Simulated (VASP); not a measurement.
# TiCo under strain, part 4 of 7

Aim: follow the pressure of TiCo through compression, expansion and shear. All runs use PBEsol. Left out of this account: 1 further run (self-consistent run: a reference on another mesh). The start is a computed cell from the Materials Project.

VASP 6.6.1; PBEsol, spin-polarised from a ferromagnetic start; plane waves and PAW (Ti_sv, Co).

Still holding for the runs below: The magnetic state follows from one typed start and may not be the lowest.

So far, pressure (GPa): step 2 (bands, cell as listed) -8.56; step 3 (cell volume +4.0 %) -13.8; step 4 (cell volume +8.0 %) -18.0.

## 5. Bands, sheared, principal strains -1.3, -0.3, +1.6 %

The cell is sheared at fixed volume, which lowers its symmetry.

INCAR

```
SYSTEM = TiCo
PREC = Accurate
ENCUT = 400
EDIFF = 1E-06
NELM = 100
ISMEAR = -1
SIGMA = 0.05
LREAL = .FALSE.
ALGO = Normal
GGA = PS
NBANDS = 25
ISPIN = 2
MAGMOM = 1 2
LASPH = .TRUE.
LMAXMIX = 4
LORBIT = 11
LWAVE = .FALSE.
LCHARG = .FALSE.
KPAR = 2
```

POSCAR

```
TiCo
1.0
    2.9657370000      0.0073130000     -0.0161010000
    0.0073130000      2.9918930000      0.0365990000
   -0.0161010000      0.0365990000      3.0013690000
Ti Co
1 1
Direct
    0.0000000000      0.0000000000      0.0000000000
    0.5000000000      0.5000000000      0.5000000000
```

KPOINTS

```
Automatic mesh
0
Gamma
13 13 13
0 0 0
```

KPOINTS_OPT

```
Line mode
16
Line-mode
Reciprocal
 -0.50000000   0.00000000   0.00000000 X
  0.00000000   0.00000000   0.00000000 GAMMA

  0.00000000   0.00000000   0.00000000 GAMMA
  0.00000000  -0.50000000   0.00000000 Y

 -0.50000000  -0.50000000   0.00000000 L
  0.00000000   0.00000000   0.00000000 GAMMA

  0.00000000   0.00000000   0.00000000 GAMMA
  0.00000000   0.50000000   0.50000000 Z

 -0.50000000   0.50000000   0.50000000 N
  0.00000000   0.00000000   0.00000000 GAMMA

  0.00000000   0.00000000   0.00000000 GAMMA
  0.00000000   0.00000000   0.50000000 M

 -0.50000000   0.00000000   0.50000000 R
  0.00000000   0.00000000   0.00000000 GAMMA
```

Potentials, in the order of the species: Ti_sv and Co (PBE family, release 64).

On the command line:

```
mpirun -np 2 vasp_std
```

The program printed:

```text
[... set-up lines as in an earlier step ...]
 entering main loop
       N       E                     dE             d eps       ncg     rms          rms(c)
DAV:   1     0.147941207412E+03    0.14794E+03   -0.79299E+03114157   0.910E+02
DAV:   2    -0.987890509127E+01   -0.15782E+03   -0.14864E+03113071   0.248E+02
DAV:   3    -0.188707075089E+02   -0.89918E+01   -0.88479E+01126310   0.651E+01
DAV:   4    -0.190984491353E+02   -0.22774E+00   -0.22732E+00124328   0.983E+00
DAV:   5    -0.191050789019E+02   -0.66298E-02   -0.66291E-02126104   0.161E+00    0.162E+01
DAV:   6    -0.185781272736E+02    0.52695E+00   -0.11200E+01130205   0.416E+01    0.131E+01
DAV:   7    -0.183353786906E+02    0.24275E+00   -0.17777E+01133427   0.333E+01    0.161E+01
DAV:   8    -0.168785787600E+02    0.14568E+01   -0.76012E+00139790   0.184E+01    0.238E+00
DAV:   9    -0.168542487805E+02    0.24330E-01   -0.23523E-01156948   0.347E+00    0.171E+00
DAV:  10    -0.168563726694E+02   -0.21239E-02   -0.25031E-02124428   0.129E+00    0.112E+00
DAV:  11    -0.168574200654E+02   -0.10474E-02   -0.14915E-02128288   0.994E-01    0.638E-01
DAV:  12    -0.168626413618E+02   -0.52213E-02   -0.15763E-02151148   0.921E-01    0.533E-01
DAV:  13    -0.168652375215E+02   -0.25962E-02   -0.19333E-02152322   0.102E+00    0.287E-01
DAV:  14    -0.168653197836E+02   -0.82262E-04   -0.17536E-03151867   0.266E-01    0.116E-01
DAV:  15    -0.168652448752E+02    0.74908E-04   -0.82524E-04140878   0.242E-01    0.115E-01
DAV:  16    -0.168652956278E+02   -0.50753E-04   -0.32214E-04142849   0.148E-01    0.235E-02
DAV:  17    -0.168652993733E+02   -0.37456E-05   -0.20756E-05147656   0.342E-02    0.503E-03
DAV:  18    -0.168652998054E+02   -0.43206E-06   -0.18438E-06 85799   0.106E-02
   1 F= -.16865300E+02 E0= -.16857346E+02  d E =-.159071E-01  mag=     0.8082
 Start KPOINTS_OPT (optional k-point list driver)
k-point batch [1-112\112]
       N       E                     dE             ncg
DAV:   1     0.270199071363E+05   -0.41082E+05    11608
DAV:   2     0.959310384317E+04   -0.17427E+05    11618
DAV:   3     0.854897663193E+04   -0.10441E+04    13407
DAV:   4     0.852463092782E+04   -0.24346E+02    12623
DAV:   5     0.852396510649E+04   -0.66582E+00    13006
DAV:   6     0.852393689423E+04   -0.28212E-01    14991
DAV:   7     0.852393578187E+04   -0.11124E-02    13434
DAV:   8     0.852393572794E+04   -0.53927E-04    11005
DAV:   9     0.852393572673E+04   -0.12066E-05     8027
DAV:  10     0.852393572652E+04   -0.20962E-06     6252
```

Run time: 6.6 min. Hardware: 2 MPI ranks of Intel Xeon Platinum 8259CL at 2.50GHz (Skylake/Cascade Lake), shared host; peak memory 2.4 GiB; 13 min of CPU time.

Parts of OUTCAR (step 5):

```text
   k-points           NKPTS =   1099   k-points in BZ     NKDIM =   1099   number of bands    NBANDS=     25

   ENCUT  =  400.0 eV  29.40 Ry    5.42 a.u.   4.84  4.88  4.89*2*pi/ulx,y,z

   NELECT =      21.0000    total number of electrons

 E-fermi :   9.7561

 spin component 1
 k-point     1 :       0.0000    0.0000    0.0000
  band No.  band energies     occupation
    ...
      6       5.6393      1.00000
      7       5.6552      1.00000
      8       7.8616      1.00000
      9       7.9307      1.00000
     10       8.0323      1.00000
     11      10.2470      0.00005
     12      10.3129      0.00001
     13      12.4157      0.00000
     14      12.4442      0.00000
     15      12.5197      0.00000
    ...

 k-point     2 :       0.0769   -0.0000    0.0000
  band No.  band energies     occupation
    ...
      6       5.6875      1.00000
      7       5.7088      1.00000
      8       7.8622      1.00000
      9       7.9419      1.00000
     10       8.0193      1.00000
     11      10.2560      0.00005
     12      10.2775      0.00003
     13      12.2593      0.00000
     14      12.3345      0.00000
     15      12.4294      0.00000
    ...

  Total       -1.2783808     -1.4610967     -1.5271799     -0.0560093     -0.2416644      0.1105903
  in kB      -76.9224198    -87.9167551    -91.8930962     -3.3701754    -14.5413729      6.6544131
  external PRESSURE =     -85.5774237 kB  Pullay stress =       0.0000000 kB

 POSITION                                       TOTAL-FORCE (eV/Angst)
 -----------------------------------------------------------------------------------
      0.00000      0.00000      0.00000        -0.000000     -0.000000      0.000000
      1.47847      1.51790      1.51093         0.000000      0.000000     -0.000000
 -----------------------------------------------------------------------------------
    total drift:                               -0.000000      0.000000      0.000000

  FREE ENERGIE OF THE ION-ELECTRON SYSTEM (eV)
  ---------------------------------------------------
  free  energy   TOTEN  =       -16.8652998054 eV

  energy  without entropy=      -16.8493927229  energy(sigma->0) =      -16.85734626

 magnetization (x)
# of ion       s       p       d       tot
------------------------------------------
    1       -0.002  -0.010  -0.008  -0.020
    2        0.027  -0.001   0.836   0.861
--------------------------------------------------
tot          0.025  -0.011   0.828   0.842

[... 1 part as in an earlier step ...]

[... 19 further parts left out ...]
```

The path and its labels are those of the sheared lattice, so a letter need not mean the same point as in the unstrained cell.

Numbers from this step:

- irreducible k-points: 1099
- symmetry operations: 2
- free energy (TOTEN): -16.87 eV
- energy at zero smearing: -16.86 eV
- Fermi energy: 9.756 eV
- pressure: -8.558 GPa
- moment of the cell, from the last line of the log: 0.8082 μB

Spin moment in the PAW sphere by atom:

| atom | spin moment in the PAW sphere (μB) |
| --- | --- |
| Ti1 | -0.020 |
| Co2 | 0.861 |

Spin up. The electronic bands at the labelled points (eV, zero at the Fermi level; # counts the bands kept):

| point | #3 | #4 | #5 | #6 | #7 | #8 | #9 | #10 |
| --- | --- | --- | --- | --- | --- | --- | --- | --- |
| X | -2.97 | -1.95 | -1.92 | -1.46 | -0.68 | -0.44 | 0.58 | 0.68 |
| 0.47 of the way | -3.59 | -1.93 | -1.85 | -1.64 | -0.01 | 0.54 | 1.40 | 1.43 |
| Γ | -4.10 | -1.89 | -1.83 | -1.72 | 0.49 | 0.56 | 2.66 | 2.69 |
| 0.53 of the way | -3.59 | -1.92 | -1.86 | -1.61 | -0.06 | 0.51 | 1.42 | 1.50 |
| Y | -2.98 | -1.94 | -1.89 | -1.44 | -0.73 | -0.53 | 0.64 | 0.75 |
| jump to L | -2.72 | -2.70 | -1.36 | -0.66 | 0.63 | 0.71 | 1.17 | 2.46 |
| 0.53 of the way | -3.19 | -2.24 | -2.06 | -1.71 | 0.34 | 0.62 | 0.82 | 1.44 |
| Γ | -4.10 | -1.89 | -1.83 | -1.72 | 0.49 | 0.56 | 2.66 | 2.69 |
| 0.53 of the way | -2.94 | -2.31 | -2.15 | -1.78 | 0.24 | 0.64 | 0.70 | 1.57 |
| Z | -2.67 | -2.59 | -1.38 | -0.73 | 0.38 | 0.78 | 1.06 | 2.45 |
| jump to N | -2.71 | -2.16 | -2.07 | -2.01 | -1.35 | -1.33 | 3.17 | 3.22 |
| 0.53 of the way | -3.05 | -2.39 | -2.38 | -2.28 | 0.53 | 0.57 | 1.53 | 1.55 |
| Γ | -4.10 | -1.89 | -1.83 | -1.72 | 0.49 | 0.56 | 2.66 | 2.69 |
| 0.47 of the way | -3.70 | -1.90 | -1.86 | -1.63 | 0.05 | 0.57 | 1.64 | 1.69 |
| M | -2.99 | -1.92 | -1.89 | -1.44 | -0.74 | -0.56 | 0.67 | 0.75 |
| jump to R | -2.71 | -2.67 | -1.36 | -0.67 | 0.56 | 0.73 | 1.14 | 2.45 |
| 0.53 of the way | -3.19 | -2.24 | -2.07 | -1.70 | 0.33 | 0.63 | 0.80 | 1.46 |
| Γ | -4.10 | -1.89 | -1.83 | -1.72 | 0.49 | 0.56 | 2.66 | 2.69 |

Of the projections kept (Ti, Co), the largest for each band there; the rest of the weight can lie on other orbitals:

| point | #3 | #4 | #5 | #6 | #7 | #8 | #9 | #10 |
| --- | --- | --- | --- | --- | --- | --- | --- | --- |
| X | Co 1.00 | Co 0.98 | Co 0.99 | Co 1.00 | Ti 1.00 | Co 0.95 | Ti 0.92 | Ti 0.94 |
| Γ | Co 0.76 | Co 0.90 | Co 0.91 | Co 0.92 | Ti 0.64 | Ti 0.63 | Ti 0.90 | Ti 0.88 |
| Y | Co 1.00 | Co 0.98 | Co 0.99 | Co 1.00 | Ti 1.00 | Co 0.95 | Ti 0.93 | Ti 0.93 |
| L | Co 0.81 | Co 0.81 | Co 1.00 | Co 0.77 | Co 0.60 | Co 0.60 | Ti 0.67 | Ti 0.74 |
| Γ | Co 0.76 | Co 0.90 | Co 0.91 | Co 0.92 | Ti 0.64 | Ti 0.63 | Ti 0.90 | Ti 0.88 |
| Z | Co 0.81 | Co 0.82 | Co 1.00 | Co 0.77 | Co 0.60 | Co 0.60 | Ti 0.67 | Ti 0.76 |

Spin down. The electronic bands at the labelled points (eV, zero at the Fermi level; # counts the bands kept):

| point | #3 | #4 | #5 | #6 | #7 | #8 | #9 | #10 |
| --- | --- | --- | --- | --- | --- | --- | --- | --- |
| X | -1.92 | -1.37 | -1.34 | -0.84 | -0.76 | 0.58 | 0.59 | 0.69 |
| 0.47 of the way | -2.90 | -1.39 | -1.28 | -1.07 | 0.31 | 1.13 | 1.46 | 1.48 |
| Γ | -3.52 | -1.36 | -1.28 | -1.17 | 0.97 | 1.04 | 2.74 | 2.78 |
| 0.53 of the way | -2.90 | -1.37 | -1.30 | -1.03 | 0.26 | 1.11 | 1.47 | 1.54 |
| Y | -1.93 | -1.36 | -1.31 | -0.82 | -0.79 | 0.50 | 0.64 | 0.75 |
| jump to L | -2.29 | -2.27 | -0.08 | 0.27 | 0.63 | 0.72 | 1.35 | 2.65 |
| 0.53 of the way | -2.53 | -1.75 | -1.49 | -1.11 | 0.74 | 0.87 | 1.08 | 1.46 |
| Γ | -3.52 | -1.36 | -1.28 | -1.17 | 0.97 | 1.04 | 2.74 | 2.78 |
| 0.53 of the way | -2.25 | -1.84 | -1.56 | -1.22 | 0.62 | 0.75 | 1.14 | 1.61 |
| Z | -2.24 | -2.16 | -0.11 | 0.19 | 0.39 | 0.78 | 1.25 | 2.63 |
| jump to N | -2.23 | -2.14 | -2.06 | -2.00 | -0.07 | -0.04 | 3.13 | 3.19 |
| 0.53 of the way | -2.37 | -1.91 | -1.90 | -1.82 | 0.98 | 1.02 | 1.65 | 1.66 |
| Γ | -3.52 | -1.36 | -1.28 | -1.17 | 0.97 | 1.04 | 2.74 | 2.78 |
| 0.47 of the way | -3.04 | -1.36 | -1.31 | -1.05 | 0.41 | 1.12 | 1.70 | 1.75 |
| M | -1.94 | -1.34 | -1.31 | -0.82 | -0.81 | 0.48 | 0.68 | 0.76 |
| jump to R | -2.28 | -2.24 | -0.09 | 0.25 | 0.56 | 0.74 | 1.32 | 2.64 |
| 0.53 of the way | -2.53 | -1.75 | -1.50 | -1.10 | 0.74 | 0.85 | 1.09 | 1.49 |
| Γ | -3.52 | -1.36 | -1.28 | -1.17 | 0.97 | 1.04 | 2.74 | 2.78 |

Of the projections kept (Ti, Co), the largest for each band there; the rest of the weight can lie on other orbitals:

| point | #3 | #4 | #5 | #6 | #7 | #8 | #9 | #10 |
| --- | --- | --- | --- | --- | --- | --- | --- | --- |
| X | Co 1.00 | Co 0.98 | Co 0.99 | Co 1.00 | Ti 1.00 | Co 0.97 | Ti 0.92 | Ti 0.94 |
| Γ | Co 0.64 | Co 0.86 | Co 0.88 | Co 0.89 | Ti 0.53 | Ti 0.53 | Ti 0.87 | Ti 0.85 |
| Y | Co 1.00 | Co 0.98 | Co 0.98 | Co 1.00 | Ti 1.00 | Co 0.97 | Ti 0.93 | Ti 0.94 |
| L | Co 0.77 | Co 0.77 | Co 1.00 | Co 0.82 | Co 0.60 | Co 0.59 | Ti 0.63 | Ti 0.70 |
| Γ | Co 0.64 | Co 0.86 | Co 0.88 | Co 0.89 | Ti 0.53 | Ti 0.53 | Ti 0.87 | Ti 0.85 |
| Z | Co 0.77 | Co 0.78 | Co 1.00 | Co 0.82 | Co 0.59 | Co 0.59 | Ti 0.63 | Ti 0.71 |

 The pressure is -8.56 GPa, and the symmetry operations fall from 48 to 2.

(Continued in part 5 of 7.)

[Lines on the potential files, build, host, timing and source positions are cut from VASP's logs without a mark.]

[Logs are printed without paths, hosts, clocks, repeated set-up lines and the standing remarks that a program may print on its own settings, such as how far it seeks lower states.]

[Hosts, paths, dates, database ids (printed as entryN), source tags and the programs' standing remarks are cut or masked in the printed files.]

[A measured line is paired with the nearest computed mode of its activity, which favours agreement.]

[In band tables of VASP the shares of atoms and orbitals are scaled to a sum of 1 inside the atoms' spheres.]
